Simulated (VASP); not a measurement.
# LuB2Ru3 in VASP: single point with PBE

Aim: the single point of LuB2Ru3 with PBE.

Program: VASP 6.6.1. These are calculated values, not measurements. Logs are shortened: lines on timing, memory, paths and dates and some standing lists are left out, and cuts for length are marked.

### 1 The cell of the first run

The typed cell holds 6 atoms: a = 5.459 Å, b = 5.459 Å, c = 3.027 Å, α = 90.00°, β = 90.00°, γ = 60.00°.

### 2 Single point, PBE

The input, INCAR:

```
SYSTEM = LuB2Ru3
  PREC = Accurate
  ENCUT = 520
  EDIFF = 1E-7
  ISMEAR = -1
  SIGMA = 0.1
  LREAL = .False.
  LASPH = .True.
  NELM = 100
  ALGO = Fast
  ISIF = 2
  LWAVE = .False.
  LCHARG = .False.
  GGA = PE
  NBANDS = 46
```

The input, KPOINTS:

```
Automatic mesh
0
Gamma
  7 7 11
  0 0 0
```

The input, POSCAR:

```
LuB2Ru3
1.0
    2.7297080000      4.7279910000      0.0000000000
   -2.7297080000      4.7279910000      0.0000000000
    0.0000000000      0.0000000000      3.0273210000
Ru Lu B
3 1 2
Direct
    0.5000000000      0.5000000000      0.5000000000
    0.5000000000      0.0000000000      0.5000000000
    0.0000000000      0.5000000000      0.5000000000
    0.0000000000      0.0000000000      0.0000000000
    0.3333000000      0.3334000000      0.0000000000
    0.6666000000      0.6667000000      0.0000000000
```

Potentials or basis: VASP PAW PBE potentials, release 64 (Ru_pv, Lu, B).

Run with:

```sh
> cat potpaw_PBE.64/Ru_pv/POTCAR potpaw_PBE.64/Lu/POTCAR potpaw_PBE.64/B/POTCAR > POTCAR
> mpirun -np 1 vasp_std > vasp.out
```

OUTCAR:

```text
SYSTEM = LuB2Ru3
   PREC = Accurate
   ENCUT = 520
   EDIFF = 1E-7
   ISMEAR = -1
   LREAL = .False.
   LASPH = .True.
   NELM = 100
   ISIF = 2
   GGA = PE

 ion  position               nearest neighbor table
   1  0.500  0.500  0.500-   5 2.19   6 2.19   5 2.19   6 2.19   2 2.73   3 2.73   2 2.73   3 2.73
                             4 3.12   4 3.12   4 3.12   4 3.12
   2  0.500  0.000  0.500-   6 2.19   6 2.19   5 2.19   5 2.19   1 2.73   1 2.73   3 2.73   3 2.73
                             4 3.12   4 3.12   4 3.12   4 3.12
   3  0.000  0.500  0.500-   5 2.19   5 2.19   6 2.19   6 2.19   1 2.73   1 2.73   2 2.73   2 2.73
                             4 3.12   4 3.12   4 3.12   4 3.12
   4  0.000  0.000  0.000-   2 3.12   3 3.12   2 3.12   3 3.12   3 3.12   3 3.12   2 3.12   2 3.12
                             1 3.12   1 3.12   1 3.12   1 3.12
   5  0.333  0.333  0.000-   1 2.19   1 2.19   3 2.19   3 2.19   2 2.19   2 2.19
   6  0.667  0.667  0.000-   1 2.19   1 2.19   2 2.19   2 2.19   3 2.19   3 2.19

  LATTYP: Found a hexagonal cell.
 ALAT       =     5.4594143149
 C/A-ratio  =     0.5545138774

  Lattice vectors:

 A1 = (   2.7297080000,  -4.7279910000,   0.0000000000)
 A2 = (   2.7297080000,   4.7279910000,   0.0000000000)
 A3 = (   0.0000000000,   0.0000000000,   3.0273210000)

Analysis of symmetry for initial positions (statically):
=====================================================================
 Subroutine PRICEL returns:
 Original cell was already a primitive cell.

 Routine SETGRP: Setting up the symmetry group for a
 hexagonal supercell.

 Subroutine GETGRP returns: Found  4 space group operations
 (whereof  4 operations were pure point group operations)
 out of a pool of 24 trial point group operations.

The static configuration has the point symmetry C_2v.

Analysis of symmetry for dynamics (positions and initial velocities):
=====================================================================
 Subroutine PRICEL returns:
 Original cell was already a primitive cell.

 Routine SETGRP: Setting up the symmetry group for a
 hexagonal supercell.

 Subroutine GETGRP returns: Found  4 space group operations
 (whereof  4 operations were pure point group operations)
 out of a pool of 24 trial point group operations.

The dynamic configuration has the point symmetry C_2v.

 Subroutine INISYM returns: Found  4 space group operations
 (whereof  4 operations are pure point group operations),
 and found     1 'primitive' translations

----------------------------------------------------------------------------------------

                                     Primitive cell

  volume of cell :      78.1414

  direct lattice vectors                    reciprocal lattice vectors
     2.729708000  4.727991000  0.000000000     0.183169775  0.105753162  0.000000000
    -2.729708000  4.727991000  0.000000000    -0.183169775  0.105753162  0.000000000
     0.000000000  0.000000000  3.027321000     0.000000000  0.000000000  0.330325063

  length of vectors
     5.459414315  5.459414315  3.027321000     0.211506259  0.211506259  0.330325063

  position of ions in fractional coordinates (direct lattice)
     0.500000000  0.500000000  0.500000000
     0.500000000  1.000000000  0.500000000
     1.000000000  0.500000000  0.500000000
     0.000000000  0.000000000  0.000000000
     0.333300000  0.333400000  0.000000000
     0.666600000  0.666700000  0.000000000

  ion indices of the primitive-cell ions
   primitive index   ion index
                 1           1
                 2           2
                 3           3
                 4           4
                 5           5
                 6           6

----------------------------------------------------------------------------------------

 KPOINTS: Automatic mesh

Automatic generation of k-mesh.
 Grid dimensions read from file:
 generate k-points for:    7    7   11

 Generating k-lattice:

  Cartesian coordinates                     Fractional coordinates (reciprocal lattice)
     0.026167111  0.015107595  0.000000000     0.142857143 -0.000000000  0.000000000
    -0.026167111  0.015107595  0.000000000    -0.000000000  0.142857143  0.000000000
     0.000000000  0.000000000  0.030029551     0.000000000  0.000000000  0.090909091

  Length of vectors
     0.030215180  0.030215180  0.030029551

  Shift w.r.t. Gamma in fractional coordinates (k-lattice)
     0.000000000  0.000000000  0.000000000

 Subroutine IBZKPT returns following result:
 ===========================================

 Found     96 irreducible k-points:

 Following reciprocal coordinates:
            Coordinates               Weight
  0.000000  0.000000  0.000000      1.000000
  0.142857  0.000000  0.000000      4.000000
  0.142857  0.142857  0.000000      2.000000
  0.285714  0.000000  0.000000      4.000000
  0.285714  0.285714  0.000000      2.000000
  0.428571  0.000000  0.000000      4.000000
[... 16 lines left out ...]
  0.428571  0.428571  0.090909      4.000000
  0.285714  0.142857  0.090909      8.000000
 [... further k-points ...]
   k-points           NKPTS =     96   k-points in BZ     NKDIM =     96   number of bands    NBANDS=     46
   number of dos      NEDOS =    301   number of ions     NIONS =      6
   total plane-waves  NPLWV =  42336
   dimension x,y,z NGX =    42 NGY =   42 NGZ =   24
   dimension x,y,z NGXF=    84 NGYF=   84 NGZF=   48
   ions per type =               3   1   2
   NGX,Y,Z   is equivalent  to a cutoff of  12.79, 12.79, 13.18 a.u.
   NGXF,Y,Z  is equivalent  to a cutoff of  25.58, 25.58, 26.36 a.u.
 SYSTEM =  LuB2Ru3
   PREC   = accura    normal or accurate (medium, high low for compatibility)
   ISTART =      0    job   : 0-new  1-cont  2-samecut
   ICHARG =      2    charge: 1-file 2-atom 10-const
   ISPIN  =      1    spin polarized calculation?
   LNONCOLLINEAR =      F non collinear calculations
   LSORBIT =      F    spin-orbit coupling
   LASPH  =      T    aspherical Exc in radial PAW
   ENCUT  =  520.0 eV  38.22 Ry    6.18 a.u.  10.15 10.15  5.63*2*pi/ulx,y,z
   NELM   =    100;   NELMIN=  2; NELMDL= -5     # of ELM steps
   EDIFF  = 0.1E-06   stopping-criterion for ELM
   LREAL  =      F    real-space projection
   EDIFFG = 0.1E-05   stopping-criterion for IOM
   NSW    =      0    number of steps for IOM
   IBRION =     -1    ionic relax: 0-MD 1-quasi-New 2-CG
   NFREE  =      0    steps in history (QN), initial steepest desc. (CG)
   ISIF   =      2    stress and relaxation
   ISYM   =      2    0-nonsym 1-usesym 2-fastsym
   POTIM  = 0.5000    time-step for ionic-motion
   TEBEG  =    0.0;   TEEND  =   0.0 temperature during run
   PSTRESS=    0.0 pullay stress
   NELECT =      73.0000    total number of electrons
   NUPDOWN=      -1.0000    fix difference up-down
   EMIN   =  10.00;   EMAX   =-10.00  energy-range for DOS
   EFERMI =   0.00;   METHOD = LEGACY
   ISMEAR =    -1;   SIGMA  =   0.10  broadening in eV -4-tet -1-fermi 0-gaus
   EFERMI_NEDOS =   21; number of points for ismear=-14 and -15
   IALGO  =     68    algorithm
   IMIX   =      4    mixing-type and parameters
     AMIX     =   0.40;   BMIX     =  1.00
     AMIX_MAG =   1.60;   BMIX_MAG =  1.00
  volume/ion in A,a.u.               =      13.02        87.89
  Fermi-wavevector in a.u.,A,eV,Ry     =   1.600376  3.024272 34.847285  2.561203
  Thomas-Fermi vector in A             =   2.697521
   LORBIT       =      0    0 simple, 1 ext, 2 COOP (PROOUT), +10 PAW based schemes
   GGA     = PE    functional components
   LHFCALC =     F    Hartree Fock is set to
   AEXX    =    0.0000 exact exchange contribution
   IVDW    =     0    specifies the selected vdW correction
   LEPSILON=     F    determine dielectric tensor
   LRPA    =     F    only Hartree local field effects (RPA)
 non-spin polarized calculation
 RMM-DIIS sequential band-by-band and
  energy-cutoff  :      520.00
  volume of cell :       78.14
 maximum number of plane-waves:      2119
 NGX is ok and might be reduce to    42
   NGX = 21   NGY = 21   NGZ = 11

 number of electron      72.9999996 magnetization

 Free energy of the ion-electron system (eV)
  ---------------------------------------------------
  ext. energy  EPLUGINS =         0.00000000
  ---------------------------------------------------
  free energy    TOTEN  =       -48.42638096 eV

  energy without entropy =      -48.30485910  energy(sigma->0) =      -48.36562003

 E-fermi :   8.4675     XC(G=0): -13.0382

 val. band max:        8.4462438208   @ k =   0.1429   0.1429   0.1818
 cond. band min:       8.4843664715   @ k =  -0.1429   0.1429   0.0000
 fundamental gap:      0.0381226507
 Fermi energy:         8.4674941724

 k-point     1 :       0.0000    0.0000    0.0000
  band No.  band energies     occupation
      1     -47.1782      2.00000
      2     -34.5461      2.00000
      3     -34.0569      2.00000
      4     -34.0568      2.00000
      5     -33.9336      2.00000
      6     -33.8510      2.00000
[... 38 lines left out ...]
     45      14.3689      0.00000
     46      15.4689      0.00000

 k-point     2 :       0.1429    0.0000    0.0000
  band No.  band energies     occupation
      1     -47.1783      2.00000
      2     -34.5212      2.00000
      3     -34.0669      2.00000
      4     -34.0448      2.00000
      5     -33.9301      2.00000
      6     -33.8544      2.00000
[... 38 lines left out ...]
     45      14.1239      0.00000
     46      15.1202      0.00000

 k-point     3 :       0.1429    0.1429    0.0000
  band No.  band energies     occupation
      1     -47.1783      2.00000
      2     -34.5212      2.00000
      3     -34.0670      2.00000
      4     -34.0448      2.00000
      5     -33.9300      2.00000
      6     -33.8546      2.00000
[... 38 lines left out ...]
     45      14.1243      0.00000
     46      15.1289      0.00000

 k-point     4 :       0.2857    0.0000    0.0000
  band No.  band energies     occupation
      1     -47.1784      2.00000
      2     -34.4554      2.00000
      3     -34.0996      2.00000
      4     -34.0149      2.00000
      5     -33.9203      2.00000
      6     -33.8643      2.00000
[... 920 lines left out ...]
     45      13.6936      0.00000
     46      14.5451      0.00000

 k-point    23 :       0.4286    0.4286    0.0909
  band No.  band energies     occupation
      1     -47.1741      2.00000
      2     -34.3805      2.00000
      3     -34.1455      2.00000
      4     -33.9851      2.00000
      5     -33.9237      2.00000
      6     -33.8910      2.00000
[... 38 lines left out ...]
     45      13.6943      0.00000
     46      14.5822      0.00000

 k-point    24 :       0.2857    0.1429    0.0909
  band No.  band energies     occupation
      1     -47.1740      2.00000
      2     -34.4733      2.00000
      3     -34.0889      2.00000
      4     -34.0203      2.00000
      5     -33.9386      2.00000
      6     -33.8759      2.00000
[... 38 lines left out ...]
     45      13.6181      0.00000
     46      14.7753      0.00000

 [... further k-points ...]

------------------------ aborting loop because EDIFF is reached ----------------------------------------

  FORCE on cell =-STRESS in cart. coord.  units (eV):
  Direction    XX          YY          ZZ          XY          YZ          ZX
  --------------------------------------------------------------------------------------
  -------------------------------------------------------------------------------------
  Total        0.6057349      0.6116137     -0.2799503      0.0000000      0.0000000      0.0000000
  in kB       12.4197224     12.5402592     -5.7399775      0.0000000      0.0000000      0.0000000
  external PRESSURE =       6.4066680 kB  Pullay stress =       0.0000000 kB

 VOLUME and BASIS-vectors are now :
 -----------------------------------------------------------------------------
  energy-cutoff  :      520.00
  volume of cell :       78.14
      direct lattice vectors                 reciprocal lattice vectors
     2.729708000  4.727991000  0.000000000     0.183169775  0.105753162  0.000000000
    -2.729708000  4.727991000  0.000000000    -0.183169775  0.105753162  0.000000000
     0.000000000  0.000000000  3.027321000     0.000000000  0.000000000  0.330325063

 POSITION                                       TOTAL-FORCE (eV/Angst)
 -----------------------------------------------------------------------------------
      0.00000      4.72799      1.51366         0.000645      0.000000      0.000000
      1.36485      2.36400      1.51366        -0.001502      0.001238      0.000000
     -1.36485      2.36400      1.51366        -0.001502     -0.001238      0.000000
      0.00000      0.00000      0.00000         0.000129      0.000000      0.000000
     -0.00027      3.15215      0.00000         0.001115     -0.001736      0.000000
     -0.00027      6.30383      0.00000         0.001115      0.001736      0.000000
 -----------------------------------------------------------------------------------
    total drift:                               -0.000001     -0.000000      0.000000

  FREE ENERGIE OF THE ION-ELECTRON SYSTEM (eV)
  ---------------------------------------------------
  free  energy   TOTEN  =       -48.4263809608 eV

  energy  without entropy=      -48.3048590986  energy(sigma->0) =      -48.36562003
```

It took 15 min on 1 thread of Intel Xeon Platinum 8559C (Emerald Rapids), shared host; peak memory 0.45 GiB.

What came out:

```yaml
Free_energy: -48.4264 eV
Pressure: 0.6 GPa
Band_gap_on_the_k_mesh: zero (an odd number of electrons rules out a gap without spin polarisation)
```

Forces on the atoms (eV/Å):
```
Ru   0.001  0.000  0.000
Ru  -0.002  0.001  0.000
Ru  -0.002 -0.001  0.000
Lu   0.000  0.000  0.000
B    0.001 -0.002  0.000
B    0.001  0.002  0.000
```

Stress tensor (GPa, compression positive):
```
 1.24  0.00  0.00
 0.00  1.25  0.00
 0.00  0.00 -0.57
```

Caveat: spin-orbit coupling is left out, which moves the levels of the heavy elements.

The gap in the log of VASP goes by the Fermi energy; the results here count the filled bands.